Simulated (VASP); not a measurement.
# Bi8Cl8O7 (a cell with a defect) in VASP: notebook, part 3 of 3

VASP 6.6.1. The steps go on from the part before.

## (6) Single point, PBEsol

INCAR reads:

```
SYSTEM = Bi8Cl8O7
PREC = Accurate
ENCUT = 520
EDIFF = 1E-6
ISMEAR = 0
SIGMA = 0.1
LREAL = Auto
LASPH = .True.
NELM = 100
ALGO = Fast
ISIF = 2
LWAVE = .False.
LCHARG = .False.
GGA = PS
NBANDS = 126
```

KPOINTS reads:

```
Automatic mesh
0
Gamma
  2 2 2
  0 0 0
```

POSCAR reads:

```
Bi8Cl8O7
1.0
    7.7979060000      0.0000000000      0.0000000000
    0.0000000000      7.7979060000      0.0000000000
    0.0000000000      0.0000000000      7.3869620000
Bi O Cl
8 7 8
Direct
   -0.0000284692      0.2240511748      0.1797485895
    0.2519718755      0.0027613824      0.8306990073
    0.0026114703      0.7187176916      0.1531441478
    0.2179100389      0.5033403839      0.8467149283
    0.5008189378      0.2526968137      0.1698336881
    0.7519880337      0.0015774748      0.8299705616
    0.5020200295      0.7526925818      0.1691293390
    0.7232042807      0.5007561004      0.8200128822
   -0.0009184517     -0.0057638551     -0.0001215655
    0.2464834790      0.2441568288      0.0054371472
    0.2618511944      0.7625775433     -0.0001074867
    0.5052247360      0.0059581380     -0.0000890759
    0.7549594725      0.2556941569     -0.0000898881
    0.4934788904      0.4997866094     -0.0000640317
    0.7434499723      0.7472131621     -0.0056265350
    0.0002332678      0.2559456346      0.6527950191
    0.2497338388      0.0068237550      0.3529575487
    0.0021051805      0.7517374536      0.6538794974
    0.2510302125      0.5028490982      0.3459576481
    0.5050699508      0.2564871903      0.6514012120
    0.7558232941      0.0057080709      0.3482943326
    0.5062034603      0.7504070965      0.6467756298
    0.7552227483      0.5009964213      0.3470046279
```

Potentials or basis: VASP PAW PBE potentials, release 64 (Bi_d, O, Cl).

Started as:

```
$ cat potpaw_PBE.64/Bi_d/POTCAR potpaw_PBE.64/O/POTCAR potpaw_PBE.64/Cl/POTCAR > POTCAR
$ mpirun -np 1 vasp_std > vasp.out
```

OUTCAR:

```text
SYSTEM = Bi8Cl8O7
   PREC = Accurate
   ENCUT = 520
   EDIFF = 1E-6
   ISMEAR = 0
   LREAL = Auto
   LASPH = .True.
   NELM = 100
   ISIF = 2
   GGA = PS

 ion  position               nearest neighbor table
   1  1.000  0.224  0.180-   9 2.23  10 2.32  13 2.34  21 2.84  17 2.88  23 3.14  19 3.17   6 3.66
                             2 3.67   4 3.70   3 3.86   5 3.90   5 3.91
   2  0.252  0.003  0.831-  11 2.25  10 2.28   9 2.34  12 2.34  18 3.06  16 3.08  20 3.09  22 3.11
                             1 3.67   5 3.72   7 3.72   3 3.79   6 3.90   6 3.90   4 3.91   4 3.91
   3  0.003  0.719  0.153-  11 2.34  15 2.35   9 2.43  19 2.94  23 2.94   4 3.28  21 3.28   8 3.70
[... 1246 lines left out ...]
  in kB       -7.0314766     -7.0757289     -0.0173225      2.6888061      0.7811894     -0.7838160
  external PRESSURE =      -4.7081760 kB  Pullay stress =       0.0000000 kB

 VOLUME and BASIS-vectors are now :
 -----------------------------------------------------------------------------
  energy-cutoff  :      520.00
  volume of cell :      449.18
      direct lattice vectors                 reciprocal lattice vectors
     7.797906000  0.000000000  0.000000000     0.128239556  0.000000000  0.000000000
     0.000000000  7.797906000  0.000000000     0.000000000  0.128239556  0.000000000
     0.000000000  0.000000000  7.386962000     0.000000000  0.000000000  0.135373649

 POSITION                                       TOTAL-FORCE (eV/Angst)
 -----------------------------------------------------------------------------------
      7.79768      1.74713      1.32780        -0.004760      0.012957      0.060074
      1.96485      0.02153      6.13634         0.000326      0.003140     -0.048991
      0.02036      5.60449      1.13127         0.002455     -0.005794      0.014776
      1.69924      3.92500      6.25465        -0.009305      0.008144     -0.027244
      3.90534      1.97051      1.25456         0.012535     -0.016759      0.046693
      5.86393      0.01230      6.13096        -0.008436      0.002247     -0.041723
[... 15 lines left out ...]
      3.94733      5.85160      4.77771        -0.002105      0.003615     -0.001019
      5.88916      3.90672      2.56331         0.002644      0.000411      0.000595
 -----------------------------------------------------------------------------------
    total drift:                                0.001710     -0.004859      0.008504

  FREE ENERGIE OF THE ION-ELECTRON SYSTEM (eV)
  ---------------------------------------------------
  free  energy   TOTEN  =      -114.4191384365 eV

  energy  without entropy=     -114.4191384365  energy(sigma->0) =     -114.41913844
```

OSZICAR:

```text
N       E                     dE             d eps       ncg     rms          rms(c)
DAV:   1     0.309942327232E+04    0.30994E+04   -0.10174E+05  2016   0.198E+03
DAV:   2     0.512086021777E+03   -0.25873E+04   -0.25305E+04  2088   0.567E+02
DAV:   3    -0.676071340216E+02   -0.57969E+03   -0.55346E+03  2312   0.258E+02
DAV:   4    -0.125775285885E+03   -0.58168E+02   -0.57012E+02  2360   0.766E+01
DAV:   5    -0.128651946592E+03   -0.28767E+01   -0.28633E+01  2666   0.166E+01    0.225E+01
RMM:   6    -0.114441219008E+03    0.14211E+02   -0.61239E+01  2638   0.182E+01    0.100E+01
RMM:   7    -0.114388829052E+03    0.52390E-01   -0.10119E+01  2844   0.916E+00    0.588E+00
RMM:   8    -0.114384082891E+03    0.47462E-02   -0.22837E+00  2937   0.349E+00    0.191E+00
RMM:   9    -0.114413820695E+03   -0.29738E-01   -0.56692E-01  3040   0.196E+00    0.575E-01
RMM:  10    -0.114416502132E+03   -0.26814E-02   -0.91611E-02  2880   0.905E-01    0.220E-01
RMM:  11    -0.114418580597E+03   -0.20785E-02   -0.21649E-02  3181   0.420E-01    0.139E-01
RMM:  12    -0.114419093104E+03   -0.51251E-03   -0.58775E-03  3105   0.221E-01    0.515E-02
RMM:  13    -0.114419115898E+03   -0.22794E-04   -0.96257E-04  3330   0.818E-02    0.147E-02
RMM:  14    -0.114419133928E+03   -0.18030E-04   -0.21868E-04  3415   0.323E-02    0.689E-03
RMM:  15    -0.114419137148E+03   -0.32202E-05   -0.28289E-05  2766   0.129E-02    0.436E-03
RMM:  16    -0.114419138218E+03   -0.10703E-05   -0.84897E-06  2117   0.725E-03    0.866E-04
RMM:  17    -0.114419138436E+03   -0.21821E-06   -0.18211E-06  1542   0.460E-03
   1 F= -.11441914E+03 E0= -.11441914E+03  d E =-.214249E-11
```

It took 6.5 min on 1 thread of Intel Xeon 6975P-C (Granite Rapids), shared host; peak memory 0.62 GiB.

Results:

| Quantity | Value |
| --- | --- |
| Free energy | -114.4191 eV |
| Pressure | -0.5 GPa |
| Largest force | 0.062 eV/Å |
| Band gap on the k mesh | 1.42 eV, indirect (least direct gap 1.78 eV) |

Forces in eV/Å, atoms in the order of the input:
```
Bi  -0.005  0.013  0.060
Bi   0.000  0.003 -0.049
Bi   0.002 -0.006  0.015
Bi  -0.009  0.008 -0.027
Bi   0.013 -0.017  0.047
Bi  -0.008  0.002 -0.042
Bi   0.001  0.005  0.051
Bi   0.016 -0.009 -0.049
O    0.009 -0.019  0.002
O    0.005  0.009  0.000
O   -0.007 -0.009  0.000
O   -0.010 -0.011 -0.001
O    0.001  0.002  0.000
O   -0.020  0.011 -0.004
O    0.007  0.004 -0.001
Cl   0.001  0.003 -0.002
Cl   0.002  0.000  0.001
Cl  -0.001  0.000 -0.001
Cl  -0.001  0.000 -0.001
Cl   0.004 -0.001 -0.002
Cl  -0.002  0.005  0.003
Cl  -0.002  0.004 -0.001
Cl   0.003  0.000  0.001
```

Stress tensor (GPa, compression positive):
```
-0.70  0.27 -0.08
 0.27 -0.71  0.08
-0.08  0.08  0.00
```

Caveat: the k mesh is coarse (spacing up to 0.43 Å⁻¹), so the values aren't converged; the PAW data sets were made with another functional, which shifts forces and pressure a little; spin-orbit coupling is left out, which as a rule narrows the gap of such compounds by several tenths of an eV.
